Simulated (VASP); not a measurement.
# Hf8ClO16 (a cell with a defect) in VASP: electric field gradients with PBE

Aim: the electric field gradients of Hf8ClO16 (a cell with a defect) with PBE.

All numbers are computed with VASP 6.6.1; they aren't measurements. Logs are shortened: lines on timing, memory, paths and dates and some standing lists are left out, and cuts for length are marked.

**1. The cell of the first run**

The cell holds a defect, 25 atoms: a = 7.471 Å, b = 6.784 Å, c = 7.336 Å, α = 63.75°, β = 65.72°, γ = 61.72°.

**2. Electric field gradients, PBE, collinear spin**

Input file INCAR:

```
  ALGO = Normal
  EDIFF = 1E-8
  ENCUT = 520
  GGA = PE
  GGA_COMPAT = F
  ISIF = 2
  ISMEAR = 0
  ISPIN = 2
  LASPH = T
  LCHARG = F
  LEFG = T
  LMAXMIX = 4
  LORBIT = 11
  LREAL = F
  LWAVE = F
  MAGMOM = 0 0 0 0 0 0 0 0 0 0.01 0 0 0.03 0 0 0.01 0.04 0 0.09 0 0.58 0.01 0 0.02 0.2
  NBANDS = 114
  NELM = 200
  NUPDOWN = 1.0
  PREC = Accurate
  SIGMA = 0.01
```

Input file KPOINTS:

```
Automatic mesh
0
Gamma
  1 1 1
  0.25 0.25 0.25
```

Input file POSCAR:

```
Hf8ClO16
1.0
   -0.8929106187      5.2124939765      5.2775973300
    4.2687115496      0.0000000000      5.2725637241
    5.1616221682      5.2124939765     -0.0050336059
Hf O Cl
8 16 1
Direct
    0.4442888647      0.2785433274     -0.0047431780
    0.9369301076      0.7662941735      0.5271827963
   -0.0072149780      0.7859127680      0.9544695381
    0.5337349594      0.2757902579      0.4345231206
    0.0634378099      0.2187308732      0.4935515734
    0.5512384818      0.7473871432      0.9765071156
    0.5100298164      0.7229436245      0.5345573683
    0.9786858138      0.2330360456      0.0486850240
    0.1355513188      0.8423184704      0.6066091613
    0.6376484361      0.3526689466      0.0911579954
    0.1049625174      0.4198753630      0.1256310191
    0.6074407566      0.9216728463      0.6284495276
    0.3756470320      0.6621727205      0.8654750479
    0.8723489137      0.1537461639      0.3904236547
    0.3915805364      0.0951559675      0.3540524937
    0.8850559912      0.5947051150      0.8611793281
    0.2991029744      0.0503469226      0.0207638586
    0.8197308105      0.5288813199      0.5397058988
    0.0308658443      0.1126886341      0.8123915878
    0.6014830430      0.6178284461      0.2782117942
    0.1931745624      0.3868312833      0.5781091526
    0.6916400926      0.9846031625      0.9331651030
    0.4850841140      0.3847883167      0.6736329047
    0.8928245767      0.9125650884      0.2027994219
    0.2486646044      0.6333810198      0.2599356925
```

Potentials or basis: VASP PAW PBE potentials, release 64 (Hf_pv, O, Cl).

Command:

```
$ cat potpaw_PBE.64/Hf_pv/POTCAR potpaw_PBE.64/O/POTCAR potpaw_PBE.64/Cl/POTCAR > POTCAR
$ mpirun -np 1 vasp_std > vasp.out
```

OUTCAR:

```text
EDIFF = 1E-8
   ENCUT = 520
   GGA = PE
   ISIF = 2
   ISMEAR = 0
   ISPIN = 2
   LASPH = T
   LORBIT = 11
   LREAL = F
   NELM = 200
   NUPDOWN = 1.0
   PREC = Accurate

 ion  position               nearest neighbor table
   1  0.444  0.279  0.995-  22 2.05  23 2.07  10 2.16  11 2.19  17 2.19  13 2.21  15 2.31  25 3.19
                             6 3.36   7 3.43   8 3.48   3 3.50   4 3.54   6 3.56   5 3.58   3 3.87
   2  0.937  0.766  0.527-  12 2.11  18 2.12   9 2.12  16 2.15  24 2.24  14 2.24  21 2.34  25 2.43
                             7 3.32   4 3.35   6 3.37   3 3.39   5 3.47   5 3.50   8 3.56
   3  0.993  0.786  0.954-  22 2.03  24 2.07  19 2.10  11 2.14  16 2.24   9 2.25  13 2.45  25 3.06
                             8 3.34   6 3.36   2 3.39   5 3.40   1 3.50   8 3.55   7 3.80   1 3.87
   4  0.534  0.276  0.435-  23 2.03  12 2.11  14 2.18  21 2.20  10 2.20  20 2.29  15 2.32  25 2.58
                             7 3.34   8 3.35   2 3.35   6 3.47   1 3.54   5 3.55   7 3.57
   5  0.063  0.219  0.494-  19 2.06  18 2.09  15 2.12  14 2.14   9 2.17  21 2.19  11 2.39  25 3.20
                             3 3.40   7 3.44   2 3.47   2 3.50   8 3.52   4 3.55   1 3.58
   6  0.551  0.747  0.977-  17 2.07  20 2.11  16 2.14  22 2.16  13 2.18  12 2.24  10 2.26  25 2.53
                             1 3.36   3 3.36   2 3.37   8 3.44   7 3.46   4 3.47   1 3.56
   7  0.510  0.723  0.535-  20 2.04  18 2.06  23 2.13  13 2.14  15 2.19  12 2.23   9 2.40   2 3.32
                             4 3.34   1 3.43   5 3.44   6 3.46   4 3.57   3 3.80
   8  0.979  0.233  0.049-  19 2.05  17 2.08  16 2.14  14 2.19  10 2.20  24 2.23  11 2.24   3 3.34
                             4 3.35   6 3.44   1 3.48   5 3.52   3 3.55   2 3.56
   9  0.136  0.842  0.607-   2 2.12   5 2.17   3 2.25   7 2.40
  10  0.638  0.353  0.091-   1 2.16   4 2.20   8 2.20   6 2.26
  11  0.105  0.420  0.126-   3 2.14   1 2.19   8 2.24   5 2.39
  12  0.607  0.922  0.628-   2 2.11   4 2.11   7 2.23   6 2.24
  13  0.376  0.662  0.865-   7 2.14   6 2.18   1 2.21   3 2.45
  14  0.872  0.154  0.390-   5 2.14   4 2.18   8 2.19   2 2.24
  15  0.392  0.095  0.354-   5 2.12   7 2.19   1 2.31   4 2.32
  16  0.885  0.595  0.861-   8 2.14   6 2.14   2 2.15   3 2.24
  17  0.299  0.050  0.021-   6 2.07   8 2.08   1 2.19
  18  0.820  0.529  0.540-   7 2.06   5 2.09   2 2.12
  19  0.031  0.113  0.812-   8 2.05   5 2.06   3 2.10
  20  0.601  0.618  0.278-   7 2.04   6 2.11   4 2.29
  21  0.193  0.387  0.578-   5 2.19  25 2.20   4 2.20   2 2.34
  22  0.692  0.985  0.933-   3 2.03   1 2.05   6 2.16
  23  0.485  0.385  0.674-   4 2.03   1 2.07   7 2.13
  24  0.893  0.913  0.203-   3 2.07   8 2.23   2 2.24
  25  0.249  0.633  0.260-  21 2.20   2 2.43   6 2.53   4 2.58   3 3.06   1 3.19   5 3.20

  LATTYP: Found a base centered monoclinic cell.
 ALAT       =    10.3232492453
 B/A-ratio  =     1.0098552990
 C/A-ratio  =     0.6571515134
 COS(beta)  =    -0.6284796799

  Lattice vectors:

[... 677 lines left out ...]
      2.94354      5.04704      4.26877        -0.083420     -0.073167      0.138607
      3.42458      2.90330      1.48559        -0.035979      0.080072     -0.077227
      7.73853      7.96336      6.84495         0.067538      0.069826      0.070780
[... 17 lines left out ...]
      4.14504      5.71093      9.52251        -0.078991      0.137675      0.074714
      3.82338      2.65108      4.65059        -0.026424      0.096779     -0.030205
 -----------------------------------------------------------------------------------
    total drift:                                0.001011     -0.000460      0.000334

  FREE ENERGIE OF THE ION-ELECTRON SYSTEM (eV)
  ---------------------------------------------------
  free  energy   TOTEN  =      -241.1255868673 eV

  energy  without entropy=     -241.1255868673  energy(sigma->0) =     -241.12558687

 Electric field gradients (V/A^2)
---------------------------------------------------------------------
 ion       V_xx      V_yy      V_zz      V_xy      V_xz      V_yz
---------------------------------------------------------------------
   1     -42.158    10.756    31.402    44.295   -59.533    -0.849
   2     140.882   -60.572   -80.310   -21.509   -20.722   -80.689
   3     -64.482    10.117    54.365    38.024  -143.637   101.255
   4     -25.171     4.383    20.788   -92.054    30.643     2.387
   5     -66.852   -43.279   110.131    36.385   -93.735   -65.093
   6      22.765   -74.019    51.254    60.553   -72.462   -51.222
[... 17 lines left out ...]
  24      -1.741   -14.672    16.413    23.567    -6.543   -10.040
  25     -16.864    15.661     1.203   -13.886   -59.213   -97.628
---------------------------------------------------------------------

 Electric field gradients after diagonalization (V/A^2)
 (convention: |V_zz| > |V_xx| > |V_yy|)
----------------------------------------------------------------------
 ion       V_xx      V_yy      V_zz     asymmetry (V_yy - V_xx)/ V_zz
----------------------------------------------------------------------
   1      73.932    16.392   -90.323       0.637
   2     143.923    10.808  -154.730       0.860
   3     177.821    21.645  -199.466       0.783
   4      87.941    20.535  -108.476       0.621
   5    -108.592   -67.107   175.699       0.236
   6    -105.163   -34.359   139.522       0.507
[... 17 lines left out ...]
  24      27.749     5.240   -32.989       0.682
  25     114.067     4.101  -118.168       0.931
----------------------------------------------------------------------

           NMR quadrupolar parameters

 Cq : quadrupolar parameter    Cq=e*Q*V_zz/h
 eta: asymmetry parameters     (V_yy - V_xx)/ V_zz
 Q  : nuclear electric quadrupole moment in mb (millibarn)
----------------------------------------------------------------------
 ion       Cq(MHz)       eta       Q (mb)
----------------------------------------------------------------------
   1      -0.218       0.637       1.000
   2      -0.374       0.860       1.000
   3      -0.482       0.783       1.000
   4      -0.262       0.621       1.000
   5       0.425       0.236       1.000
   6       0.337       0.507       1.000
[... 17 lines left out ...]
  24      -0.080       0.682       1.000
  25      -0.286       0.931       1.000
----------------------------------------------------------------------

 total charge

# of ion       s       p       d       tot
------------------------------------------
    1        0.306   6.580   1.425   8.311
    2        0.304   6.608   1.480   8.391
    3        0.310   6.579   1.466   8.355
    4        0.302   6.584   1.442   8.328
    5        0.310   6.592   1.448   8.350
    6        0.309   6.613   1.491   8.413
[... 17 lines left out ...]
   24        1.564   3.498   0.000   5.062
   25        1.630   3.589   0.000   5.219
--------------------------------------------------
tot         29.088 112.710  11.649 153.447

 magnetization (x)

# of ion       s       p       d       tot
------------------------------------------
    1        0.000   0.001   0.000   0.001
    2       -0.000  -0.001   0.002   0.001
    3        0.001   0.004   0.004   0.008
    4       -0.001  -0.001  -0.001  -0.003
    5       -0.001  -0.003  -0.009  -0.013
    6        0.000   0.003   0.007   0.010
[... 17 lines left out ...]
   24        0.000   0.016   0.000   0.016
   25        0.007   0.181   0.000   0.187
--------------------------------------------------
tot          0.019   0.835   0.002   0.855
```

OSZICAR:

```text
N       E                     dE             d eps       ncg     rms          rms(c)
DAV:   1     0.123396436036E+04    0.12340E+04   -0.10292E+05   912   0.160E+03
DAV:   2    -0.190952860471E+03   -0.14249E+04   -0.13741E+04  1088   0.420E+02
[... 14 lines left out ...]
DAV:  17    -0.241125586346E+03   -0.37629E-07   -0.49869E-06  1168   0.772E-03    0.785E-03
DAV:  18    -0.241125586568E+03   -0.22223E-06   -0.87199E-07  1072   0.317E-03    0.329E-03
DAV:  19    -0.241125586798E+03   -0.22973E-06   -0.32507E-07   984   0.189E-03    0.175E-03
DAV:  20    -0.241125586857E+03   -0.59210E-07   -0.55332E-08   960   0.849E-04    0.723E-04
DAV:  21    -0.241125586884E+03   -0.26326E-07   -0.18540E-08   720   0.463E-04    0.362E-04
DAV:  22    -0.241125586872E+03    0.11545E-07   -0.47305E-09   576   0.225E-04    0.158E-04
DAV:  23    -0.241125586867E+03    0.49040E-08   -0.98034E-10   576   0.102E-04
   1 F= -.24112559E+03 E0= -.24112559E+03  d E =-.165449E-26  mag=     1.0000
```

It took 5.2 min on 1 thread of Intel Xeon Platinum 8488C (Sapphire Rapids), shared host; peak memory 0.56 GiB.

What came out:

| Quantity | Value |
| --- | --- |
| Free energy | -241.1256 eV |
| Pressure | 2.8 GPa |
| Largest force | 0.243 eV/Å |
| Net moment | 1.00 μB per cell |
| Site moments | Hf +0.00, +0.01, -0.00, -0.01 (each value once); O -0.00, +0.00, +0.03, +0.01, +0.08, +0.49, +0.02 (each value once); Cl +0.19 μB |
| Largest electric field gradient by atom | Hf -90.3, -154.7, -199.5, -108.5, +175.7, +139.5, +183.0, +103.0; O +25.1, -15.1, +16.4, +13.3, +18.3, -14.4, +11.1, +14.6, -16.6, +22.9, -24.8, -21.0, +130.1, +19.5, -24.4, -33.0; Cl -118.2 V/Å² |
| Valence electrons inside the program's atomic spheres | Hf 8.31, 8.39, 8.36, 8.33, 8.35, 8.41 (each value once); O 5.08, 5.10, 5.11, 5.12, 5.09, 4.97, 5.06 (each value once); Cl 5.22 |

Forces on the atoms (eV/Å):
```
Hf  -0.057 -0.103  0.046
Hf  -0.015 -0.101 -0.127
Hf   0.117 -0.031  0.052
Hf  -0.083 -0.073  0.139
Hf  -0.036  0.080 -0.077
Hf   0.068  0.070  0.071
Hf  -0.123  0.050 -0.077
Hf   0.044 -0.003 -0.155
O    0.047 -0.062 -0.014
O    0.033  0.062 -0.056
O   -0.056 -0.009 -0.002
O   -0.116  0.015  0.043
O   -0.057  0.039  0.024
O    0.034  0.016 -0.022
O    0.071  0.028 -0.023
O    0.059 -0.019 -0.003
O   -0.004  0.084  0.100
O    0.038  0.009  0.158
O    0.008 -0.087  0.057
O    0.174 -0.166 -0.030
O   -0.005 -0.088 -0.028
O   -0.035 -0.047 -0.088
O   -0.001  0.101 -0.032
O   -0.079  0.138  0.075
Cl  -0.026  0.097 -0.030
```

Electric field gradients, principal values (V/Å²):
| atom | least | middle | greatest (by size) |
| --- | --- | --- | --- |
| 1 Hf | 16.392 | 73.932 | -90.323 |
| 2 Hf | 10.808 | 143.923 | -154.730 |
| 3 Hf | 21.645 | 177.821 | -199.466 |
| 4 Hf | 20.535 | 87.941 | -108.476 |
| 5 Hf | -67.107 | -108.592 | 175.699 |
| 6 Hf | -34.359 | -105.163 | 139.522 |
| 7 Hf | -33.171 | -149.804 | 182.975 |
| 8 Hf | -3.321 | -99.656 | 102.977 |
| 9 O | -2.944 | -22.158 | 25.101 |
| 10 O | 2.050 | 13.017 | -15.068 |
| 11 O | -3.906 | -12.483 | 16.389 |
| 12 O | -2.451 | -10.816 | 13.267 |
| 13 O | -2.064 | -16.204 | 18.268 |
| 14 O | 0.902 | 13.531 | -14.433 |
| 15 O | -3.551 | -7.549 | 11.099 |
| 16 O | -2.212 | -12.385 | 14.597 |
| 17 O | 5.908 | 10.735 | -16.642 |
| 18 O | -0.257 | -22.607 | 22.864 |
| 19 O | 8.420 | 16.345 | -24.765 |
| 20 O | 1.234 | 19.746 | -20.980 |
| 21 O | -42.803 | -87.276 | 130.079 |
| 22 O | -0.311 | -19.217 | 19.528 |
| 23 O | 2.161 | 22.266 | -24.427 |
| 24 O | 5.240 | 27.749 | -32.989 |
| 25 Cl | 4.101 | 114.067 | -118.168 |

Caveat: the k points lie up to 1.11 Å⁻¹ apart; without QUAD_EFG the Cq values of the log hold for a quadrupole moment of 1 mb, not for the nuclei; the total moment is fixed, so each spin has its own Fermi level.
